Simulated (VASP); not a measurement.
# Al48BN47 (a cell with a defect) in VASP: a series of runs, part 2 of 2

VASP 6.6.1. The steps go on from the part before.

**3. Single point, PBE**

INCAR

```
ALGO = Normal
EDIFF = 1E-6
ENCUT = 520
GGA = PE
ISIF = 2
ISMEAR = -1
LASPH = T
LCHARG = F
LREAL = Auto
LWAVE = F
NBANDS = 245
NELM = 60
PREC = Accurate
SIGMA = 0.01
```

KPOINTS

```
Automatic mesh
0
Gamma
  1 1 1
  0.25 0.25 0.25
```

POSCAR

```
Al48BN47
1.0
    9.3892708192      5.4208981505      0.0000000000
   -9.3892709192      5.4208979772      0.0000000000
    0.0000000000      0.0000000000     10.0348065929
Al N B
48 47 1
Direct
   -0.0002133103      0.1648507259      0.2489162607
    0.1665202518     -0.0012627207      0.2491993344
    0.3318540538      0.3311493757      0.2474075993
    0.0029195909      0.3343945576      0.4986318899
    0.1610141754      0.1635138089      0.4991834584
    0.3310431988     -0.0018083836      0.4987293054
    0.0001121789      0.1677201762      0.7500673362
    0.1665587764      0.0002777351      0.7490255709
    0.3319311409      0.3337506899      0.7485246206
    0.0005514710      0.3328343991      0.9983875635
    0.1662932616      0.1655218594      0.9986794912
    0.3333430805     -0.0008205483      0.9986024767
    0.0027350782      0.6667160644      0.2469900586
    0.1677041725      0.4992923261      0.2491112664
    0.3344540514      0.8321932623      0.2489193119
   -0.0010058040      0.8334168157      0.4991105318
    0.1729038580      0.6693682904      0.4990745217
    0.3351581147      0.5011791276      0.4992570823
    0.0014848920      0.6686362258      0.7478502137
    0.1672585600      0.5006102908      0.7489733054
    0.3335907375      0.8343588109      0.7500635588
    0.0007605686      0.8330195326      1.0003721435
    0.1675954278      0.6661737574      0.9984098060
    0.3331594014      0.4992228481      1.0005986436
    0.4985858430      0.1636577112      0.2479901607
    0.6670974738     -0.0004086795      0.2503094996
    0.8356528375      0.3320316078      0.2476351190
    0.4823769355      0.3243627255      0.4947252566
    0.6668137420      0.1703936683      0.4977027975
    0.8333053172      0.0039876792      0.5005647377
    0.4998879275      0.1661167818      0.7469477176
    0.6668913208      0.0013187350      0.7499782335
    0.8336237933      0.3332086532      0.7463292176
    0.4986572608      0.3307621558      0.9937566407
    0.6669680515      0.1664358728      0.9981184449
    0.8332863359     -0.0002396322      1.0012739331
    0.5013487212      0.6647677917      0.2524828814
    0.6678758999      0.4857863631      0.2374460123
    0.8329291646      0.8306638039      0.2525228914
    0.5008252628      0.8375091845      0.5005632977
    0.6675955432      0.6805770336      0.5149333158
    0.8514740672      0.5095348168      0.4929509920
    0.4982737794      0.6687501614      0.7542914453
    0.6664679985      0.5022539552      0.7424204990
    0.8355676052      0.8374721937      0.7542913489
    0.5006547818      0.8334236481      1.0013090898
    0.6669848237      0.6640845959      0.9988373651
    0.8353650804      0.4991083545      0.9934780000
   -0.0016804702      0.1669782823      0.4392141971
    0.1656311492     -0.0000492113      0.4398185401
    0.3213397550      0.3288208638      0.4373674542
    0.0016196650      0.3319338236      0.1888678935
    0.1655856595      0.1642847774      0.1886256512
    0.3325009453     -0.0025615404      0.1890358709
   -0.0001837242      0.1658660202      0.9402486037
    0.1668250053     -0.0006652317      0.9395423524
    0.3323493892      0.3328081131      0.9385636851
    0.0012086748      0.3342587424      0.6891426238
    0.1655915037      0.1664016858      0.6899184005
    0.3323800005     -0.0003429393      0.6892817866
    0.0128673673      0.6748741894      0.4369895205
    0.1685771470      0.5014092037      0.4397508604
    0.3357770570      0.8354282952      0.4392573375
   -0.0002238816      0.8319267364      0.1906496019
    0.1686769236      0.6658087899      0.1883862472
    0.3343762890      0.4991586598      0.1908601663
    0.0015171074      0.6673562875      0.9379669152
    0.1671844269      0.4995118660      0.9394881636
    0.3341742688      0.8330270867      0.9402408115
   -0.0007114360      0.8340013258      0.6902001839
    0.1678599692      0.6675092915      0.6897692894
    0.3344310558      0.5014561192      0.6903671488
    0.4963837560      0.1635520842      0.4385867288
    0.6670547616      0.0031037896      0.4407524615
    0.8373832800      0.3344810142      0.4383026832
    0.4954565631      0.3263578001      0.1830944727
    0.6670523420      0.1662037115      0.1893417447
    0.8324862894     -0.0024265415      0.1912281986
    0.4999639053      0.1647481799      0.9372117630
    0.6669937134     -0.0003231468      0.9405953221
    0.8339872051      0.3318937916      0.9366899638
    0.4979888012      0.3322256036      0.6880133144
    0.6667638257      0.1675087472      0.6882255839
    0.8337000589      0.0020300778      0.6914790533
    0.4996832264      0.6715009727      0.4425551570
    0.8348428037      0.8396117597      0.4425150558
    0.5016267701      0.8321010002      0.1913062805
    0.6671178568      0.6594446435      0.1951483576
    0.8393978475      0.4980868452      0.1826000601
    0.4997916439      0.6662186361      0.9443951869
    0.6670275076      0.4982262281      0.9368799369
    0.8341978572      0.8334525073      0.9443382995
    0.4999905957      0.8350855366      0.6914781032
    0.6669122483      0.6742105164      0.7025422831
    0.8347228861      0.5010573081      0.6863446868
    0.6658481016      0.5057934370      0.4463284831
```

Potentials or basis: VASP PAW PBE potentials, release 64 (Al, N, B).

Run with:

```
$ cat potpaw_PBE.64/Al/POTCAR potpaw_PBE.64/N/POTCAR potpaw_PBE.64/B/POTCAR > POTCAR
$ mpirun -np 1 vasp_std > vasp.out
```

OUTCAR:

```text
EDIFF = 1E-6
   ENCUT = 520
   GGA = PE
   ISIF = 2
   ISMEAR = -1
   LASPH = T
   LREAL = Auto
   NELM = 60
   PREC = Accurate

 ion  position               nearest neighbor table
   1  1.000  0.165  0.249-  53 1.90  52 1.90  78 1.90  49 1.91   5 3.06  36 3.07  30 3.09  11 3.09
                             4 3.10  10 3.10  27 3.11   3 3.12  26 3.12   2 3.13  39 3.14  14 3.14
   2  0.167  0.999  0.249-  53 1.90  64 1.90  54 1.90  50 1.91   6 3.08  22 3.08  16 3.09  12 3.10
                            11 3.10   5 3.10  13 3.12  25 3.12   3 3.12   1 3.13  39 3.13  15 3.14
   3  0.332  0.331  0.247-  66 1.89  53 1.90  51 1.91  76 1.91  28 2.99  24 3.07  11 3.07  18 3.12
                             1 3.12  14 3.12   2 3.12   5 3.12  34 3.12  37 3.13  25 3.14  38 3.16
   4  0.003  0.334  0.499-  49 1.89  75 1.89  62 1.90  58 1.91  42 3.07  14 3.08  20 3.09  33 3.09
                             5 3.09   7 3.09  27 3.10   1 3.10  30 3.10  18 3.12  17 3.15  29 3.16
   5  0.161  0.164  0.499-  51 1.87  49 1.88  50 1.89  59 1.91  28 3.02   1 3.06   7 3.08  30 3.08
                             8 3.09   4 3.09   2 3.10  16 3.10   9 3.11   3 3.12   6 3.15  18 3.17
   6  0.331  0.998  0.499-  63 1.89  73 1.89  50 1.90  60 1.91  28 3.07   2 3.08   8 3.09  17 3.09
                            31 3.09  21 3.09  25 3.10  15 3.10  40 3.10  16 3.12   5 3.15  29 3.15
   7  0.000  0.168  0.750-  84 1.89  59 1.90  58 1.90  55 1.91  10 3.07   5 3.08  30 3.08  11 3.08
                             4 3.09  45 3.10  36 3.11   9 3.12  33 3.12  20 3.13  32 3.13   8 3.13
   8  0.167  0.000  0.749-  60 1.90  59 1.90  70 1.90  56 1.91  11 3.08   5 3.09   6 3.09  12 3.09
                            16 3.09  22 3.10  45 3.11  19 3.11  21 3.13  31 3.13   9 3.13   7 3.13
   9  0.332  0.334  0.749-  72 1.90  59 1.90  57 1.91  82 1.91  28 3.05  34 3.06  18 3.08  11 3.09
[... 125 lines left out ...]
  95  0.835  0.501  0.686-  33 1.91  19 1.91  44 1.92  42 1.95
  96  0.666  0.506  0.446-  41 2.01  28 2.04  42 2.05  38 2.11

  LATTYP: Found a hexagonal cell.
 ALAT       =    10.8417961277
 C/A-ratio  =     0.9255668041

  Lattice vectors:

 A1 = (   9.3892708192,   5.4208981505,   0.0000000000)
 A2 = (  -9.3892709192,   5.4208979772,   0.0000000000)
 A3 = (   0.0000000000,   0.0000000000,  10.0348065929)

Analysis of symmetry for initial positions (statically):
=====================================================================
 Subroutine PRICEL returns:
 Original cell was already a primitive cell.

 Routine SETGRP: Setting up the symmetry group for a
 hexagonal supercell.

 Subroutine GETGRP returns: Found  1 space group operations
 (whereof  1 operations were pure point group operations)
 out of a pool of 24 trial point group operations.

The static configuration has the point symmetry C_1 .

Analysis of symmetry for dynamics (positions and initial velocities):
=====================================================================
 Subroutine PRICEL returns:
 Original cell was already a primitive cell.

 Routine SETGRP: Setting up the symmetry group for a
 hexagonal supercell.

 Subroutine GETGRP returns: Found  1 space group operations
 (whereof  1 operations were pure point group operations)
 out of a pool of 24 trial point group operations.

The dynamic configuration has the point symmetry C_1 .

 Subroutine INISYM returns: Found  1 space group operations
 (whereof  1 operations are pure point group operations),
 and found     1 'primitive' translations

----------------------------------------------------------------------------------------

                                     Primitive cell

  volume of cell :    1021.5088
[... 220 lines left out ...]
   ions per type =              48  47   1
   NGX,Y,Z   is equivalent  to a cutoff of  12.88, 12.88, 13.25 a.u.
   NGXF,Y,Z  is equivalent  to a cutoff of  25.76, 25.76, 26.51 a.u.
 SYSTEM =  unknown system
   PREC   = accura    normal or accurate (medium, high low for compatibility)
   ISTART =      0    job   : 0-new  1-cont  2-samecut
   ICHARG =      2    charge: 1-file 2-atom 10-const
   ISPIN  =      1    spin polarized calculation?
   LNONCOLLINEAR =      F non collinear calculations
   LSORBIT =      F    spin-orbit coupling
   LASPH  =      T    aspherical Exc in radial PAW
   ENCUT  =  520.0 eV  38.22 Ry    6.18 a.u.  20.16 20.16 18.66*2*pi/ulx,y,z
   NELM   =     60;   NELMIN=  2; NELMDL= -5     # of ELM steps
   EDIFF  = 0.1E-05   stopping-criterion for ELM
   LREAL  =      T    real-space projection
   EDIFFG = 0.1E-04   stopping-criterion for IOM
   NSW    =      0    number of steps for IOM
   IBRION =     -1    ionic relax: 0-MD 1-quasi-New 2-CG
   NFREE  =      0    steps in history (QN), initial steepest desc. (CG)
   ISIF   =      2    stress and relaxation
   ISYM   =      2    0-nonsym 1-usesym 2-fastsym
   POTIM  = 0.5000    time-step for ionic-motion
   TEBEG  =    0.0;   TEEND  =   0.0 temperature during run
   PSTRESS=    0.0 pullay stress
   NELECT =     382.0000    total number of electrons
   NUPDOWN=      -1.0000    fix difference up-down
   EMIN   =  10.00;   EMAX   =-10.00  energy-range for DOS
   EFERMI =   0.00;   METHOD = LEGACY
   ISMEAR =    -1;   SIGMA  =   0.01  broadening in eV -4-tet -1-fermi 0-gaus
   EFERMI_NEDOS =   21; number of points for ismear=-14 and -15
   IALGO  =     38    algorithm
   IMIX   =      4    mixing-type and parameters
     AMIX     =   0.40;   BMIX     =  1.00
     AMIX_MAG =   1.60;   BMIX_MAG =  1.00
  volume/ion in A,a.u.               =      10.64        71.81
  Fermi-wavevector in a.u.,A,eV,Ry     =   1.179456  2.228850 18.927303  1.391118
  Thomas-Fermi vector in A             =   2.315767
   LORBIT       =      0    0 simple, 1 ext, 2 COOP (PROOUT), +10 PAW based schemes
   GGA     = PE    functional components
   LHFCALC =     F    Hartree Fock is set to
   AEXX    =    0.0000 exact exchange contribution
   IVDW    =     0    specifies the selected vdW correction
   LEPSILON=     F    determine dielectric tensor
   LRPA    =     F    only Hartree local field effects (RPA)
 non-spin polarized calculation
  energy-cutoff  :      520.00
  volume of cell :     1021.51
 maximum number of plane-waves:     27493
 NGX is ok and might be reduce to    84
   NGX = 41   NGY = 41   NGZ = 37

 number of electron     381.9999976 magnetization

 Free energy of the ion-electron system (eV)
  ---------------------------------------------------
  ext. energy  EPLUGINS =         0.00000000
  ---------------------------------------------------
  free energy    TOTEN  =      -705.85815675 eV

  energy without entropy =     -705.85815665  energy(sigma->0) =     -705.85815670

 E-fermi :   7.2973     XC(G=0): -10.8337

 val. band max:        7.1500965745   @ k =   0.2500   0.5000   0.2500
 cond. band min:       7.4448145760   @ k =   0.2500   0.5000   0.2500
 fundamental gap:      0.2947180014
 Fermi energy:         7.2973104125

 k-point     1 :       0.2500    0.2500    0.2500
  band No.  band energies     occupation
      1      -8.8754      2.00000
      2      -8.6495      2.00000
      3      -8.6056      2.00000
      4      -8.4344      2.00000
      5      -8.2325      2.00000
      6      -8.1797      2.00000
[... 1225 lines left out ...]
    202      11.6687      0.00000
    203      11.6767      0.00000
 [bands above 203 left out]

------------------------ aborting loop because EDIFF is reached ----------------------------------------

  FORCE on cell =-STRESS in cart. coord.  units (eV):
  Direction    XX          YY          ZZ          XY          YZ          ZX
  --------------------------------------------------------------------------------------
  -------------------------------------------------------------------------------------
  Total        9.5535723     11.7638208      5.2664843      1.6547904      2.8455354     -5.7832061
  in kB       14.9842244     18.4508710      8.2601753      2.5954428      4.4630572     -9.0706236
  external PRESSURE =      13.8984235 kB  Pullay stress =       0.0000000 kB

 VOLUME and BASIS-vectors are now :
 -----------------------------------------------------------------------------
  energy-cutoff  :      520.00
  volume of cell :     1021.51
      direct lattice vectors                 reciprocal lattice vectors
     9.389270819  5.420898151  0.000000000     0.053252270  0.092235640  0.000000000
    -9.389270919  5.420897977  0.000000000    -0.053252272  0.092235639  0.000000000
     0.000000000  0.000000000 10.034806593     0.000000000  0.000000000  0.099653141

 POSITION                                       TOTAL-FORCE (eV/Angst)
 -----------------------------------------------------------------------------------
      7.83944      6.31338      2.49783         0.001317     -0.005755      0.001097
     -7.81391      6.31674      2.50067        -0.000620     -0.006684      0.000313
      0.00662      3.59407      2.48269        -0.002964     -0.008465     -0.000764
     -3.11231      1.82855      5.00367         0.001630     -0.006974     -0.005238
     -0.02347      1.75923      5.00921         0.001169      0.003954     -0.007553
     -6.26404      7.20565      5.00465         0.008003     -0.002273      0.000168
[... 88 lines left out ...]
      3.13288      7.24113      6.88734         0.002936      0.008555      0.010246
      1.50280      6.35135      4.47882         0.016631      0.026515      0.007704
 -----------------------------------------------------------------------------------
    total drift:                                0.011249     -0.010062     -0.005414

  FREE ENERGIE OF THE ION-ELECTRON SYSTEM (eV)
  ---------------------------------------------------
  free  energy   TOTEN  =      -705.8581567543 eV

  energy  without entropy=     -705.8581566485  energy(sigma->0) =     -705.85815670
```

It took 65 min on 1 thread of AMD EPYC 7R13 (Zen 3), shared host; peak memory 1.6 GiB.

Results:

```
Free energy            : -705.8582 eV
Pressure               : 1.4 GPa
Largest force          : 0.032 eV/Å
Band gap on the k mesh : 0.29 eV
```

Forces in eV/Å, atoms in the order of the input:
```
Al   0.001 -0.006  0.001
Al  -0.001 -0.007  0.000
Al  -0.003 -0.008 -0.001
Al   0.002 -0.007 -0.005
Al   0.001  0.004 -0.008
Al   0.008 -0.002  0.000
Al  -0.005 -0.007  0.003
Al   0.002 -0.009  0.002
Al  -0.008 -0.008 -0.003
Al   0.002  0.003 -0.001
Al   0.000  0.002  0.001
Al   0.005  0.002  0.001
Al   0.004 -0.005 -0.004
Al   0.001 -0.006  0.002
Al   0.005 -0.006  0.004
Al  -0.007  0.002  0.001
Al   0.004  0.010 -0.002
Al  -0.001  0.016 -0.002
Al  -0.002 -0.006  0.000
Al   0.000 -0.007  0.002
Al   0.000 -0.006  0.000
Al   0.000  0.004  0.002
Al   0.001  0.006 -0.001
Al  -0.003  0.007  0.005
Al   0.002 -0.004 -0.004
Al  -0.001 -0.006  0.004
Al   0.001 -0.006  0.004
Al   0.005 -0.011 -0.021
Al   0.006  0.013 -0.003
Al   0.001  0.002 -0.003
Al   0.006 -0.008  0.000
Al  -0.004 -0.005  0.001
Al   0.000 -0.004  0.001
Al   0.003  0.002  0.003
Al   0.003  0.007 -0.004
Al  -0.003  0.006  0.001
Al  -0.007 -0.008  0.016
Al  -0.005 -0.025 -0.006
Al  -0.002  0.001  0.006
Al   0.010 -0.001 -0.005
Al  -0.009 -0.005 -0.010
Al  -0.005 -0.025  0.006
Al   0.001  0.000 -0.003
Al  -0.004  0.008  0.008
Al  -0.002 -0.010  0.000
Al  -0.002  0.006  0.000
Al   0.000  0.002 -0.005
Al   0.005  0.003 -0.001
N   -0.003  0.006  0.004
N   -0.004 -0.002 -0.001
N   -0.003 -0.013  0.003
N   -0.002  0.008 -0.004
N    0.000  0.006 -0.001
N    0.000  0.009 -0.002
N   -0.001 -0.004  0.000
N   -0.002 -0.006 -0.001
N    0.003 -0.004 -0.006
N    0.002  0.010  0.002
N    0.001  0.012  0.000
N   -0.002  0.006  0.002
N    0.002 -0.005 -0.003
N   -0.002 -0.009 -0.001
N   -0.010 -0.012 -0.002
N    0.000  0.004 -0.003
N   -0.002  0.007  0.001
N    0.001  0.006 -0.005
N   -0.001 -0.004 -0.003
N    0.003 -0.004 -0.002
N    0.000 -0.007  0.000
N   -0.001  0.007  0.002
N    0.001  0.009  0.000
N    0.002  0.006  0.004
N   -0.013 -0.001  0.005
N   -0.002 -0.006 -0.001
N    0.003 -0.003 -0.002
N    0.001  0.009  0.003
N   -0.003  0.006 -0.002
N    0.001  0.007  0.000
N   -0.003 -0.003 -0.004
N   -0.001 -0.006  0.001
N   -0.001 -0.009  0.001
N    0.005  0.017 -0.012
N   -0.004  0.006  0.002
N    0.001  0.007  0.002
N   -0.011 -0.001  0.003
N    0.005  0.001  0.004
N    0.000  0.007 -0.005
N    0.009  0.004  0.002
N   -0.004  0.008  0.012
N    0.001 -0.008 -0.003
N    0.003 -0.008  0.003
N    0.001 -0.004 -0.001
N    0.000  0.007  0.002
N    0.004  0.008  0.001
N    0.003  0.009  0.010
B    0.017  0.027  0.008
```

Stress tensor (GPa, compression positive):
```
 1.50  0.26 -0.91
 0.26  1.85  0.45
-0.91  0.45  0.83
```

Caveat: the k points lie up to 0.67 Å⁻¹ apart.
